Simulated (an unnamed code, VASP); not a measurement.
# Cross-check of CaFeSO between VASP and the unnamed code

Aim: how closely do two programs agree when they are given the same cell, functional and k mesh?

Main program and level: unnamed code; plane waves, with VASP 6.6.1 beside it; band structure at PBE, band structure at r2SCAN and band structure at LDA, DFT+U.

In doubt: warnings of the run leave room for a lower electronic state, so energies may not be the lowest and differences between runs may mislead.

**1. The starting structure**

Symmetry: P6_3mc, No. 186, hexagonal system. The conventional cell has a = 3.752 Å, b = 3.752 Å, c = 11.349 Å, α = 90.00°, β = 90.00°, γ = 120.00°. Nearest to Fe lie 1 O at 1.87 Å and 3 S at 2.39 Å. Ca has 3 O at 2.30 Å and 3 S at 2.97 Å nearest. S has 3 Fe at 2.39 Å and 3 Ca at 2.97 Å nearest. Nearest to O lie 1 Fe at 1.87 Å and 3 Ca at 2.30 Å. Farther neighbours and most contacts between anions are not listed.

Structure file:

```xyz
8
Lattice="3.7519 0.0000 0.0000 -1.8760 3.2492 0.0000 0.0000 0.0000 11.3490" Properties=species:S:1:pos:R:3 pbc="T T T"
Fe    0.0000    0.0000   10.6699
Fe    0.0000    0.0000    4.9954
Ca    1.8760    1.0831    2.3500
Ca    0.0000    2.1662    8.0245
S     0.0000    2.1662    0.3202
S     1.8760    1.0831    5.9947
O     0.0000    0.0000    8.8023
O     0.0000    0.0000    3.1278
```

**2. VASP: band structure, PBE**

The same path points are solved in both programs, so levels can be compared one by one.

Lines of VASP's logs that name or quote its potential files are left out.

File INCAR:

```
SYSTEM = CaFeSO
PREC = Accurate
ENCUT = 460
EDIFF = 1E-06
NELM = 100
ISMEAR = 0
SIGMA = 0.03
LREAL = .FALSE.
ALGO = Normal
GGA = PE
NBANDS = 54
ISPIN = 2
MAGMOM = 3 -3 0 0 0 0 0 0
LMAXMIX = 4
LORBIT = 11
LWAVE = .FALSE.
LCHARG = .FALSE.
KPAR = 4
LASPH = .TRUE.
```

File POSCAR:

```
CaFeSO
1.0
    3.7519000000      0.0000000000      0.0000000000
   -1.8759500000      3.2492407125      0.0000000000
    0.0000000000      0.0000000000     11.3490000000
Fe Ca S O
2 2 2 2
Direct
    0.0000000000      0.0000000000      0.9401600000
    0.0000000000      0.0000000000      0.4401600000
    0.6666666667      0.3333333333      0.2070700000
    0.3333333333      0.6666666667      0.7070700000
    0.3333333333      0.6666666667      0.0282100000
    0.6666666667      0.3333333333      0.5282100000
    0.0000000000      0.0000000000      0.7756000000
    0.0000000000      0.0000000000      0.2756000000
```

File KPOINTS:

```
Automatic mesh
0
Gamma
6 6 2
0 0 0
```

File KPOINTS_OPT:

```
Line mode
8
Line-mode
Reciprocal
  0.00000000   0.00000000   0.00000000 GAMMA
  0.50000000   0.00000000   0.00000000 M

  0.50000000   0.00000000   0.00000000 M
  0.33333333   0.33333333   0.00000000 K

  0.33333333   0.33333333   0.00000000 K
  0.00000000   0.00000000   0.00000000 GAMMA

  0.00000000   0.00000000   0.00000000 GAMMA
  0.00000000   0.00000000   0.50000000 A

  0.00000000   0.00000000   0.50000000 A
  0.50000000   0.00000000   0.50000000 L

  0.50000000   0.00000000   0.50000000 L
  0.33333333   0.33333333   0.50000000 H

  0.33333333   0.33333333   0.50000000 H
  0.00000000   0.00000000   0.50000000 A

  0.50000000   0.00000000   0.50000000 L
  0.50000000   0.00000000   0.00000000 M

  0.33333333   0.33333333   0.00000000 K
  0.33333333   0.33333333   0.50000000 H
```

PAW data sets: Fe, Ca_sv, S and O (PBE family, release 64).

Run with:

```
> mpirun -np 4 vasp_std
```

Numbers of over 12 decimals in the logs are rounded to 6 here.

The program printed:

```text
[banner, memory and clock lines left out]
running    4 mpi-ranks, on    1 nodes
 distrk:  each k-point on    1 cores,    4 groups
 distr:  one band on    1 cores,    1 groups

 POSCAR found type information on POSCAR FeCaS O
 POSCAR found :  4 types and       8 ions
 LDA part: xc-table for (Slater+PW92), standard interpolation
 POSCAR, INCAR and KPOINTS ok, starting setup
 FFT: planning ... GRIDC
 FFT: planning ... GRID_SOFT
 FFT: planning ... GRID
 WAVECAR not read
 entering main loop
       N       E                     dE             d eps       ncg     rms          rms(c)
DAV:   1     0.577769926315E+03    0.57777E+03   -0.23696E+04  3024   0.103E+03
DAV:   2     0.798859445119E+01   -0.56978E+03   -0.52806E+03  3126   0.314E+02
DAV:   3    -0.581078170472E+02   -0.66096E+02   -0.63119E+02  4098   0.113E+02
DAV:   4    -0.614623799666E+02   -0.33546E+01   -0.32719E+01  4600   0.258E+01
DAV:   5    -0.617451610356E+02   -0.28278E+00   -0.28224E+00  5002   0.554E+00    0.288E+01
DAV:   6    -0.698326301344E+02   -0.80875E+01   -0.11843E+02  4568   0.854E+01    0.698E+01
DAV:   7    -0.506447217384E+02    0.19188E+02   -0.50135E+01  3922   0.729E+01    0.137E+01
DAV:   8    -0.512361890339E+02   -0.59147E+00   -0.66172E+00  4168   0.105E+01    0.797E+00
DAV:   9    -0.511100076524E+02    0.12618E+00   -0.37967E-01  4984   0.850E+00    0.468E+00
DAV:  10    -0.513362335924E+02   -0.22623E+00   -0.30015E-01  4538   0.384E+00    0.390E+00
DAV:  11    -0.513089124535E+02    0.27321E-01   -0.12714E-01  4484   0.546E+00    0.148E+00
DAV:  12    -0.513083255808E+02    0.58687E-03   -0.51834E-02  4528   0.146E+00    0.677E-01
DAV:  13    -0.513057692161E+02    0.25564E-02   -0.67572E-03  4664   0.804E-01    0.207E-01
DAV:  14    -0.513058648710E+02   -0.95655E-04   -0.13859E-03  4440   0.291E-01    0.106E-01
DAV:  15    -0.513059842767E+02   -0.11941E-03   -0.35778E-04  4134   0.104E-01    0.859E-02
DAV:  16    -0.513060764600E+02   -0.92183E-04   -0.19732E-04  3564   0.641E-02    0.562E-02
DAV:  17    -0.513060757034E+02    0.75665E-06   -0.42590E-05  4764   0.756E-02    0.161E-02
DAV:  18    -0.513060822824E+02   -0.65790E-05   -0.29560E-05  3524   0.219E-02    0.122E-02
DAV:  19    -0.513060834313E+02   -0.11489E-05   -0.24204E-06  3690   0.140E-02    0.115E-02
DAV:  20    -0.513060830173E+02    0.41406E-06   -0.16215E-06  2648   0.106E-02
   1 F= -.51306083E+02 E0= -.51304808E+02  d E =-.254944E-02  mag=     0.0000
 Start KPOINTS_OPT (optional k-point list driver)
k-point batch [1-14\72]
       N       E                     dE             ncg
DAV:   1     0.277300018718E+04   -0.15796E+05     3024
DAV:   2    -0.481229965914E+04   -0.75853E+04     3154
DAV:   3    -0.569156119958E+04   -0.87926E+03     4002
DAV:   4    -0.574028843779E+04   -0.48727E+02     4696
DAV:   5    -0.574334757618E+04   -0.30591E+01     4950
DAV:   6    -0.574337647222E+04   -0.28896E-01     4480
DAV:   7    -0.574337704808E+04   -0.57586E-03     4302
DAV:   8    -0.574337706770E+04   -0.19621E-04     4688
DAV:   9    -0.574337706819E+04   -0.49131E-06     2848
[...]
k-point batch [71-72\72]
       N       E                     dE             ncg
DAV:   1     0.233208723462E+05   -0.36106E+04      432
DAV:   2     0.222621220331E+05   -0.10588E+04      444
DAV:   3     0.221400044658E+05   -0.12212E+03      562
DAV:   4     0.221333537000E+05   -0.66508E+01      680
DAV:   5     0.221329298209E+05   -0.42388E+00      688
DAV:   6     0.221329214937E+05   -0.83272E-02      664
DAV:   7     0.221329212820E+05   -0.21166E-03      600
DAV:   8     0.221329212708E+05   -0.11193E-04      704
DAV:   9     0.221329212705E+05   -0.30779E-06      440
```

Parts of OUTCAR (step 2):

```text
ion  position               nearest neighbor table
   1  0.000  0.000  0.940-   7 1.87   5 2.39   5 2.39   5 2.39
   2  0.000  0.000  0.440-   8 1.87   6 2.39   6 2.39   6 2.39
   3  0.667  0.333  0.207-   8 2.30   8 2.30   8 2.30   5 2.97   5 2.97   5 2.97
   4  0.333  0.667  0.707-   7 2.30   7 2.30   7 2.30   6 2.97   6 2.97   6 2.97
   5  0.333  0.667  0.028-   1 2.39   1 2.39   1 2.39   3 2.97   3 2.97   3 2.97
   6  0.667  0.333  0.528-   2 2.39   2 2.39   2 2.39   4 2.97   4 2.97   4 2.97
   7  0.000  0.000  0.776-   1 1.87   4 2.30   4 2.30   4 2.30
   8  0.000  0.000  0.276-   2 1.87   3 2.30   3 2.30   3 2.30

  LATTYP: Found a hexagonal cell.
 ALAT       =     3.7519000000
 C/A-ratio  =     3.0248674005

 Subroutine GETGRP returns: Found 12 space group operations
 (whereof  6 operations were pure point group operations)

The static configuration has the point symmetry C_3v.
 The point group associated with its full space group is C_6v.

 Found     14 irreducible k-points:

   k-points           NKPTS =     14   k-points in BZ     NKDIM =     14   number of bands    NBANDS=     54

   dimension x,y,z NGX =    28 NGY =   28 NGZ =   80
   dimension x,y,z NGXF=    56 NGYF=   56 NGZF=  160

   ENCUT  =  460.0 eV  33.81 Ry    5.81 a.u.   6.56  6.56 19.85*2*pi/ulx,y,z

   NELECT =      60.0000    total number of electrons

 k-points in reciprocal lattice and weights: Automatic mesh
   0.00000000  0.00000000  0.00000000       0.014
   0.16666667  0.00000000  0.00000000       0.083
   0.33333333  0.00000000  0.00000000       0.083
   0.50000000 -0.00000000  0.00000000       0.042
   0.16666667  0.16666667  0.00000000       0.083
   0.33333333  0.16666667  0.00000000       0.167
   0.33333333  0.33333333  0.00000000       0.028
   0.00000000  0.00000000  0.50000000       0.014
   0.16666667  0.00000000  0.50000000       0.083
[...]
0.33333333  0.16666667  0.50000000       0.167
   0.33333333  0.33333333  0.50000000       0.028

 average (electrostatic) potential at core
       1 -45.8646       2 -45.8646       3 -44.8273       4 -44.8273       5 -87.5452
       6 -87.5452       7 -71.1120       8 -71.1120

 E-fermi :   4.2734

 spin component 1
 k-point     1 :       0.0000    0.0000    0.0000
  band No.  band energies     occupation
    ...
     25       1.6381      1.00000
     26       1.6381      1.00000
     27       3.3064      1.00000
     28       3.8606      1.00000
     29       3.8606      1.00000
     30       4.2907      0.20746
     31       4.2907      0.20745
     32       5.4286      0.00000
     33       5.9414      0.00000
     34       5.9414      0.00000
    ...

 k-point     2 :       0.1667    0.0000    0.0000
  band No.  band energies     occupation
    ...
     26       1.6356      1.00000
     27       2.9032      1.00000
     28       3.3582      1.00000
     29       3.6278      1.00000
     30       4.1834      0.99999
     31       4.2931      0.17761
     32       5.1273      0.00000
     33       5.7773      0.00000
     34       5.8372      0.00000
     35       6.9414      0.00000
    ...

 k-point     3 :       0.3333    0.0000    0.0000
  band No.  band energies     occupation
    ...
     26       1.6122      1.00000
     27       2.1935      1.00000
     28       2.9335      1.00000
     29       3.2359      1.00000
     30       4.0729      1.00000
     31       4.3890      0.00000
     32       4.7518      0.00000
     33       5.4196      0.00000
     34       5.6392      0.00000
     35       7.5693      0.00000
    ...

 k-point     4 :       0.5000   -0.0000    0.0000
  band No.  band energies     occupation
    ...
     26       1.7595      1.00000
     27       1.9932      1.00000
     28       2.5550      1.00000
     29       3.0708      1.00000
     30       4.2456      0.90537
     31       4.4825      0.00000
     32       4.7597      0.00000
     33       4.8211      0.00000
     34       5.5252      0.00000
     35       7.5096      0.00000
    ...

 k-point     5 :       0.1667    0.1667    0.0000
  band No.  band energies     occupation
    ...
     26       1.6703      1.00000
     27       2.3609      1.00000
     28       2.9837      1.00000
     29       3.2631      1.00000
     30       4.0464      1.00000
     31       4.3686      0.00000
     32       4.7987      0.00000
     33       5.5281      0.00000
     34       5.7189      0.00000
     35       7.7351      0.00000
    ...

 k-point     6 :       0.3333    0.1667    0.0000
  band No.  band energies     occupation
    ...
     26       1.8161      1.00000
     27       2.0837      1.00000
     28       2.5606      1.00000
     29       2.9371      1.00000
     30       3.9915      1.00000
     31       4.5489      0.00000
     32       4.7134      0.00000
     33       5.0881      0.00000
     34       5.5266      0.00000
     35       7.8974      0.00000
    ...

  Total       -0.4775867     -0.4775867     -0.7526219      0.0000000      0.0000000      0.0000000
  in kB       -5.5305976     -5.5305976     -8.7155877      0.0000000      0.0000000      0.0000000
  external PRESSURE =      -6.5922610 kB  Pullay stress =       0.0000000 kB

  energy-cutoff  :      460.00
  volume of cell :      138.35
      direct lattice vectors                 reciprocal lattice vectors
     3.751900000  0.000000000  0.000000000     0.266531624  0.153882105  0.000000000
    -1.875950000  3.249240712  0.000000000     0.000000000  0.307764210  0.000000000
     0.000000000  0.000000000 11.349000000     0.000000000  0.000000000  0.088113490

 POSITION                                       TOTAL-FORCE (eV/Angst)
 -----------------------------------------------------------------------------------
      0.00000      0.00000     10.66988         0.000000     -0.000000      0.303213
      0.00000      0.00000      4.99538        -0.000000     -0.000000      0.303213
      1.87595      1.08308      2.35004         0.000000      0.000000     -0.084175
     -0.00000      2.16616      8.02454        -0.000000      0.000000     -0.084175
     -0.00000      2.16616      0.32016         0.000000      0.000000     -0.371569
      1.87595      1.08308      5.99466        -0.000000     -0.000000     -0.371569
      0.00000      0.00000      8.80228        -0.000000     -0.000000      0.152531
      0.00000      0.00000      3.12778         0.000000     -0.000000      0.152531
 -----------------------------------------------------------------------------------
    total drift:                                0.000000      0.000000     -0.000530

  FREE ENERGIE OF THE ION-ELECTRON SYSTEM (eV)
  ---------------------------------------------------
  free  energy   TOTEN  =       -51.3060830173 eV

  energy  without entropy=      -51.3035335797  energy(sigma->0) =      -51.30480830

 total charge
# of ion       s       p       d       tot
------------------------------------------
    1        0.369   0.436   6.105   6.910
    2        0.369   0.436   6.105   6.910
    3        2.032   5.863   0.274   8.168
    4        2.032   5.863   0.274   8.168
    5        1.313   2.437   0.000   3.750
    6        1.313   2.437   0.000   3.750
    7        1.567   3.454   0.000   5.021
    8        1.567   3.454   0.000   5.021
--------------------------------------------------
tot         10.559  24.379  12.758  47.697

 magnetization (x)
# of ion       s       p       d       tot
------------------------------------------
    1        0.031   0.054   3.280   3.364
    2       -0.031  -0.054  -3.280  -3.364
    3        0.001   0.001  -0.003  -0.001
    4       -0.001  -0.001   0.003   0.001
    5        0.014   0.138   0.000   0.152
    6       -0.014  -0.138   0.000  -0.152
    7        0.003   0.149   0.000   0.152
    8       -0.003  -0.149   0.000  -0.152
--------------------------------------------------
tot          0.000   0.000  -0.000  -0.000

[... 1 further part left out ...]
```

The run ends at a pressure of -0.66 GPa, with forces up to 0.37 eV/Å.

(Continued in part 2 of 3.)

[Lines on the potential files, build, host, timing and source positions are cut from VASP's logs without a mark.]

[Logs are printed without paths, hosts, clocks, repeated set-up lines and the standing remarks that a program may print on its own settings, such as how far it seeks lower states.]

[Hosts, paths, dates, database ids (printed as entryN), source tags and the programs' standing remarks are cut or masked in the printed files.]
